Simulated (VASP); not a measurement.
# GdZr (P-6m2) in VASP: single point with LDA

Aim: the single point of GdZr with LDA.

Program: VASP 6.6.1. These are calculated values, not measurements. Logs are shortened: lines on timing, memory, paths and dates and some standing lists are left out, and cuts for length are marked.

**1. The cell of the first run**

Symmetry: P-6m2, No. 187, hexagonal system. The conventional cell has a = 3.394 Å, b = 3.394 Å, c = 5.446 Å, α = 90.00°, β = 90.00°, γ = 120.00°. Within 4.4 Å of Gd (site symmetry -6m2) lie 6 Zr at 3.35 Å and 6 Gd at 3.39 Å. Within 4.4 Å of Zr (site symmetry -6m2) lie 6 Gd at 3.35 Å and 6 Zr at 3.39 Å.

**2. Single point, LDA, collinear spin, ferromagnetic start**

Contents of INCAR:

```
PREC = Accurate ; ENCUT = 520
EDIFF = 1E-6 ; ISMEAR = -1
SIGMA = 0.05 ; LREAL = False
LASPH = True ; NELM = 150
ALGO = Normal ; ISIF = 2
LWAVE = False ; LCHARG = False
ISPIN = 2 ; MAGMOM = 7 0
LORBIT = 11 ; LMAXMIX = 6
GGA = CA ; NBANDS = 26
```

Contents of KPOINTS:

```
regular mesh
0
Gamma
  10 10 6
```

Contents of POSCAR:

```
GdZr
1.0
    3.3939075271      0.0000000000      0.0000000000
   -1.6969537635      2.9392101365      0.0000000000
    0.0000000000      0.0000000000      5.4461740000
Gd Zr
1 1
Direct
    0.6666666667      0.3333333333      0.5000000000
    0.3333333333      0.6666666667      0.0000000000
```

Potentials or basis: VASP PAW PBE potentials, release 64 (Gd, Zr_sv).

Run with:

```sh
$ cat potpaw_PBE.64/Gd/POTCAR potpaw_PBE.64/Zr_sv/POTCAR > POTCAR
$ mpirun -np 1 vasp_std > vasp.out
```

OUTCAR:

```text
PREC = Accurate
   ENCUT = 520
   EDIFF = 1E-6
   ISMEAR = -1
   LREAL = False
   LASPH = True
   NELM = 150
   ISIF = 2
   ISPIN = 2
   LORBIT = 11
   GGA = CA

 ion  position               nearest neighbor table
   1  0.667  0.333  0.500-   2 3.35   2 3.35   2 3.35   2 3.35   2 3.35   2 3.35
   2  0.333  0.667  0.000-   1 3.35   1 3.35   1 3.35   1 3.35   1 3.35   1 3.35

  LATTYP: Found a hexagonal cell.
 ALAT       =     3.3939075271
 C/A-ratio  =     1.6046913348

  Lattice vectors:

 A1 = (   3.3939075271,   0.0000000000,   0.0000000000)
 A2 = (  -1.6969537635,   2.9392101365,   0.0000000000)
 A3 = (   0.0000000000,   0.0000000000,   5.4461740000)

Analysis of symmetry for initial positions (statically):
=====================================================================
 Subroutine PRICEL returns:
 Original cell was already a primitive cell.

 Routine SETGRP: Setting up the symmetry group for a
 hexagonal supercell.

 Subroutine GETGRP returns: Found 12 space group operations
 (whereof 12 operations were pure point group operations)
 out of a pool of 24 trial point group operations.

The static configuration has the point symmetry D_3h.

Analysis of symmetry for dynamics (positions and initial velocities):
=====================================================================
 Subroutine PRICEL returns:
 Original cell was already a primitive cell.

 Routine SETGRP: Setting up the symmetry group for a
 hexagonal supercell.

 Subroutine GETGRP returns: Found 12 space group operations
 (whereof 12 operations were pure point group operations)
 out of a pool of 24 trial point group operations.

The dynamic configuration has the point symmetry D_3h.

Analysis of structural, dynamic, and magnetic symmetry:
=====================================================================
 Subroutine PRICEL returns:
 Original cell was already a primitive cell.

 Routine SETGRP: Setting up the symmetry group for a
 hexagonal supercell.

 Subroutine GETGRP returns: Found 12 space group operations
 (whereof 12 operations were pure point group operations)
 out of a pool of 24 trial point group operations.

The overall configuration has the point symmetry D_3h.

 Subroutine INISYM returns: Found 12 space group operations
 (whereof 12 operations are pure point group operations),
 and found     1 'primitive' translations

----------------------------------------------------------------------------------------

                                     Primitive cell

  volume of cell :      54.3278

  direct lattice vectors                    reciprocal lattice vectors
     3.393907527  0.000000000  0.000000000     0.294645624  0.170113730  0.000000000
    -1.696953764  2.939210136  0.000000000     0.000000000  0.340227460  0.000000000
     0.000000000  0.000000000  5.446174000     0.000000000  0.000000000  0.183615140

  length of vectors
     3.393907527  3.393907527  5.446174000     0.340227460  0.340227460  0.183615140

  position of ions in fractional coordinates (direct lattice)
     0.666666667  0.333333333  0.500000000
     0.333333333  0.666666667  0.000000000

  ion indices of the primitive-cell ions
   primitive index   ion index
                 1           1
                 2           2

----------------------------------------------------------------------------------------

 KPOINTS: regular mesh

Automatic generation of k-mesh.
 Grid dimensions read from file:
 generate k-points for:   10   10    6

 Generating k-lattice:

  Cartesian coordinates                     Fractional coordinates (reciprocal lattice)
     0.029464562  0.017011373  0.000000000     0.100000000  0.000000000  0.000000000
     0.000000000  0.034022746  0.000000000     0.000000000  0.100000000  0.000000000
     0.000000000  0.000000000  0.030602523     0.000000000  0.000000000  0.166666667

  Length of vectors
     0.034022746  0.034022746  0.030602523

  Shift w.r.t. Gamma in fractional coordinates (k-lattice)
     0.000000000  0.000000000  0.000000000

 Subroutine IBZKPT returns following result:
 ===========================================

 Found     56 irreducible k-points:

 Following reciprocal coordinates:
            Coordinates               Weight
  0.000000  0.000000  0.000000      1.000000
  0.100000 -0.000000  0.000000      6.000000
  0.200000 -0.000000  0.000000      6.000000
  0.300000 -0.000000  0.000000      6.000000
  0.400000 -0.000000  0.000000      6.000000
  0.500000 -0.000000  0.000000      3.000000
[... 16 lines left out ...]
  0.300000  0.100000  0.166667     24.000000
  0.400000  0.100000  0.166667     24.000000
 [... further k-points ...]
   k-points           NKPTS =     56   k-points in BZ     NKDIM =     56   number of bands    NBANDS=     26
   number of dos      NEDOS =    301   number of ions     NIONS =      2
   total plane-waves  NPLWV =  32928
   dimension x,y,z NGX =    28 NGY =   28 NGZ =   42
   dimension x,y,z NGXF=    56 NGYF=   56 NGZF=   84
   ions per type =               1   1
   NGX,Y,Z   is equivalent  to a cutoff of  13.72, 13.72, 12.82 a.u.
   NGXF,Y,Z  is equivalent  to a cutoff of  27.43, 27.43, 25.64 a.u.
 SYSTEM =  unknown system
   PREC   = accura    normal or accurate (medium, high low for compatibility)
   ISTART =      0    job   : 0-new  1-cont  2-samecut
   ICHARG =      2    charge: 1-file 2-atom 10-const
   ISPIN  =      2    spin polarized calculation?
   LNONCOLLINEAR =      F non collinear calculations
   LSORBIT =      F    spin-orbit coupling
   LASPH  =      T    aspherical Exc in radial PAW
   ENCUT  =  520.0 eV  38.22 Ry    6.18 a.u.   6.31  6.31 10.13*2*pi/ulx,y,z
   NELM   =    150;   NELMIN=  2; NELMDL= -5     # of ELM steps
   EDIFF  = 0.1E-05   stopping-criterion for ELM
   LREAL  =      F    real-space projection
[... 7 lines left out ...]
   TEBEG  =    0.0;   TEEND  =   0.0 temperature during run
   PSTRESS=    0.0 pullay stress
   NELECT =      30.0000    total number of electrons
   NUPDOWN=      -1.0000    fix difference up-down
   EMIN   =  10.00;   EMAX   =-10.00  energy-range for DOS
   EFERMI =   0.00;   METHOD = LEGACY
   ISMEAR =    -1;   SIGMA  =   0.05  broadening in eV -4-tet -1-fermi 0-gaus
   EFERMI_NEDOS =   21; number of points for ismear=-14 and -15
   IALGO  =     38    algorithm
   IMIX   =      4    mixing-type and parameters
     AMIX     =   0.40;   BMIX     =  1.00
     AMIX_MAG =   1.60;   BMIX_MAG =  1.00
  volume/ion in A,a.u.               =      27.16       183.31
  Fermi-wavevector in a.u.,A,eV,Ry     =   1.343099  2.538088 24.543734  1.803914
  Thomas-Fermi vector in A             =   2.471200
   LORBIT       =     11    0 simple, 1 ext, 2 COOP (PROOUT), +10 PAW based schemes
   GGA     = CA    functional components
   LHFCALC =     F    Hartree Fock is set to
   AEXX    =    0.0000 exact exchange contribution
   IVDW    =     0    specifies the selected vdW correction
   LEPSILON=     F    determine dielectric tensor
   LRPA    =     F    only Hartree local field effects (RPA)
 spin polarized calculation
  energy-cutoff  :      520.00
  volume of cell :       54.33
 maximum number of plane-waves:      1496
 NGX is ok and might be reduce to    28
   NGX = 13   NGY = 13   NGZ = 21

 number of electron      30.0000006 magnetization       7.2297816

 Free energy of the ion-electron system (eV)
  ---------------------------------------------------
  ext. energy  EPLUGINS =         0.00000000
  ---------------------------------------------------
  free energy    TOTEN  =       -20.74140141 eV

  energy without entropy =      -20.71378485  energy(sigma->0) =      -20.72759313

 E-fermi :   5.2821     XC(G=0): -10.8887

 val. band max:        5.2746620131   @ k =   0.4000   0.2000   0.0000
 cond. band min:       5.2833660856   @ k =   0.3000  -0.0000   0.3333
 fundamental gap:      0.0087040725
 Fermi energy:         5.2821405060

 spin component 1

 k-point     1 :       0.0000    0.0000    0.0000
  band No.  band energies     occupation
      1     -43.2995      1.00000
      2     -39.0458      1.00000
      3     -21.5474      1.00000
      4     -21.2049      1.00000
      5     -21.2049      1.00000
      6     -16.6154      1.00000
[... 18 lines left out ...]
     25       7.6416      0.00000
     26      10.4533      0.00000

 k-point     2 :       0.1000   -0.0000    0.0000
  band No.  band energies     occupation
      1     -43.2950      1.00000
      2     -39.0370      1.00000
      3     -21.5389      1.00000
      4     -21.2469      1.00000
      5     -21.2148      1.00000
      6     -16.6058      1.00000
[... 18 lines left out ...]
     25       7.6743      0.00000
[... 608 lines left out ...]
     25      10.2528      0.00000
     26      11.1214      0.00000

 k-point    24 :       0.4000    0.1000    0.1667
  band No.  band energies     occupation
      1     -43.2527      1.00000
      2     -38.9528      1.00000
      3     -21.6119      1.00000
      4     -21.4591      1.00000
      5     -21.3306      1.00000
      6     -17.1068      1.00000
[... 18 lines left out ...]
     25      10.3449      0.00000
     26      11.7803      0.00000

 [... further k-points ...]

 spin component 2

 k-point     1 :       0.0000    0.0000    0.0000
  band No.  band energies     occupation
      1     -43.3146      1.00000
      2     -36.1749      1.00000
      3     -21.5599      1.00000
      4     -21.2190      1.00000
      5     -21.2190      1.00000
      6     -14.5471      1.00000
[... 18 lines left out ...]
     25       8.2958      0.00000
     26      11.3444      0.00000

 k-point     2 :       0.1000   -0.0000    0.0000
  band No.  band energies     occupation
      1     -43.3102      1.00000
      2     -36.1641      1.00000
      3     -21.5522      1.00000
      4     -21.2610      1.00000
      5     -21.2289      1.00000
      6     -14.5337      1.00000
[... 18 lines left out ...]
     25       8.6324      0.00000
[... 608 lines left out ...]
     25      11.0052      0.00000
     26      12.1247      0.00000

 k-point    24 :       0.4000    0.1000    0.1667
  band No.  band energies     occupation
      1     -43.2680      1.00000
      2     -36.0611      1.00000
      3     -21.6253      1.00000
      4     -21.4792      1.00000
      5     -21.3446      1.00000
      6     -15.0648      1.00000
[... 18 lines left out ...]
     25      10.9196      0.00000
     26      12.5231      0.00000

 [... further k-points ...]
[... 5 lines left out ...]
  --------------------------------------------------------------------------------------
  -------------------------------------------------------------------------------------
  Total       -1.8539214     -1.8539214     -1.9727606     -0.0000000      0.0000000      0.0000000
  in kB      -54.6738598    -54.6738598    -58.1785381     -0.0000000      0.0000000      0.0000000
  external PRESSURE =     -55.8420859 kB  Pullay stress =       0.0000000 kB

 VOLUME and BASIS-vectors are now :
 -----------------------------------------------------------------------------
  energy-cutoff  :      520.00
  volume of cell :       54.33
      direct lattice vectors                 reciprocal lattice vectors
     3.393907527  0.000000000  0.000000000     0.294645624  0.170113730  0.000000000
    -1.696953764  2.939210136  0.000000000     0.000000000  0.340227460  0.000000000
     0.000000000  0.000000000  5.446174000     0.000000000  0.000000000  0.183615140

 POSITION                                       TOTAL-FORCE (eV/Angst)
 -----------------------------------------------------------------------------------
      1.69695      0.97974      2.72309         0.000000      0.000000      0.000000
     -0.00000      1.95947      0.00000        -0.000000      0.000000      0.000000
 -----------------------------------------------------------------------------------
    total drift:                               -0.000000      0.000000      0.000000

  FREE ENERGIE OF THE ION-ELECTRON SYSTEM (eV)
  ---------------------------------------------------
  free  energy   TOTEN  =       -20.7414014118 eV

  energy  without entropy=      -20.7137848547  energy(sigma->0) =      -20.72759313

 total charge

# of ion       s       p       d       f       tot
--------------------------------------------------
    1        2.075   5.531   0.640   7.021  15.268
    2        2.230   5.932   1.583   0.000   9.745
--------------------------------------------------
tot          4.306  11.463   2.223   7.021  25.013

 magnetization (x)

# of ion       s       p       d       f       tot
--------------------------------------------------
    1        0.008  -0.041   0.157   6.746   6.870
    2       -0.004   0.003  -0.031   0.000  -0.031
--------------------------------------------------
tot          0.004  -0.038   0.126   6.746   6.839
```

It took 2.6 min on 1 thread of Intel Xeon 6975P-C (Granite Rapids), shared host; peak memory 0.26 GiB.

What came out:

- Free energy: -20.7414 eV
- Pressure: -5.6 GPa
- Net moment: 7.23 μB per cell
- Site moments: Gd +6.87; Zr -0.03 μB
- Valence electrons inside the program's atomic spheres: Gd 15.27; Zr 9.74

Caveat: the cell stands under tension; the PAW data sets were made with another functional, which shifts forces and pressure a little; spin-orbit coupling is left out, which moves the levels of the heavy elements; semilocal functionals describe open f shells poorly, which spoils levels, moments and volumes. The state reached can hang on the start; a lower one may exist.
